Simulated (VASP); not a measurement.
# Cs4Au3: single point with PBE

Cs4Au3, a slab with vacuum:

```
Cs Au
1.0
     4.37288    0.00000    0.00000
     0.00000    4.37288    0.00000
     0.00000    0.00000   28.11865
Cs Au
4 3
Direct
  0.50000 0.50000 0.26960
  0.50000 0.50000 0.42315
  0.50000 0.50000 0.57685
  0.50000 0.50000 0.73040
  0.00000 0.00000 0.33764
  0.00000 0.00000 0.50000
  0.00000 0.00000 0.66236
```

The cell isn't the ideal one: (1 0 0) slab, atoms relaxed.

```
Program                : VASP 6.6.1
Task                   : single point
Functional             : PBE
Potentials or basis    : VASP PAW PBE potentials, release 64 (Cs_sv, Au)
Cutoff                 : 520 eV
k mesh                 : 6 × 6 × 1
Occupations            : gaussian, width 0.05 eV
Spin                   : no spin polarisation
Dipole correction      : yes
Further INCAR settings : ALGO = Fast; EDIFF = 1e-07; NBANDS = 44
```

The largest force is 0.011 eV/Å and the band gap on the k mesh is none (metal or under the smearing width).

Forces on the atoms (eV/Å):
```
Cs   0.000  0.000 -0.011
Cs   0.000  0.000 -0.001
Cs   0.000  0.000  0.001
Cs   0.000  0.000  0.011
Au   0.000  0.000  0.005
Au   0.000  0.000  0.000
Au   0.000  0.000 -0.005
```

Levels at points of the mesh, in eV from the Fermi level:
| k point | band 31 | band 32 | band 33 | band 34 | band 35 | band 36 | band 37 | band 38 |
| --- | --- | --- | --- | --- | --- | --- | --- | --- |
| (0.00, 0.00, 0.00) | -3.39 | -3.39 | -3.38 | -3.10 | -0.73 | -0.32 | 0.36 | 0.72 |
| (0.50, 0.00, 0.00) | -3.32 | -2.76 | -2.75 | -2.46 | -0.36 | -0.01 | 0.84 | 1.13 |
| (0.50, 0.50, 0.00) | -3.19 | -2.63 | -2.58 | -2.08 | 0.21 | 0.31 | 0.31 | 0.61 |

Wall time 4.1 min on 1 thread of AMD EPYC 9R45 (Zen 5), with other jobs on the host, peak memory 0.64 GiB.

The run has no spin-orbit coupling, so splittings on Au, Cs are missing.
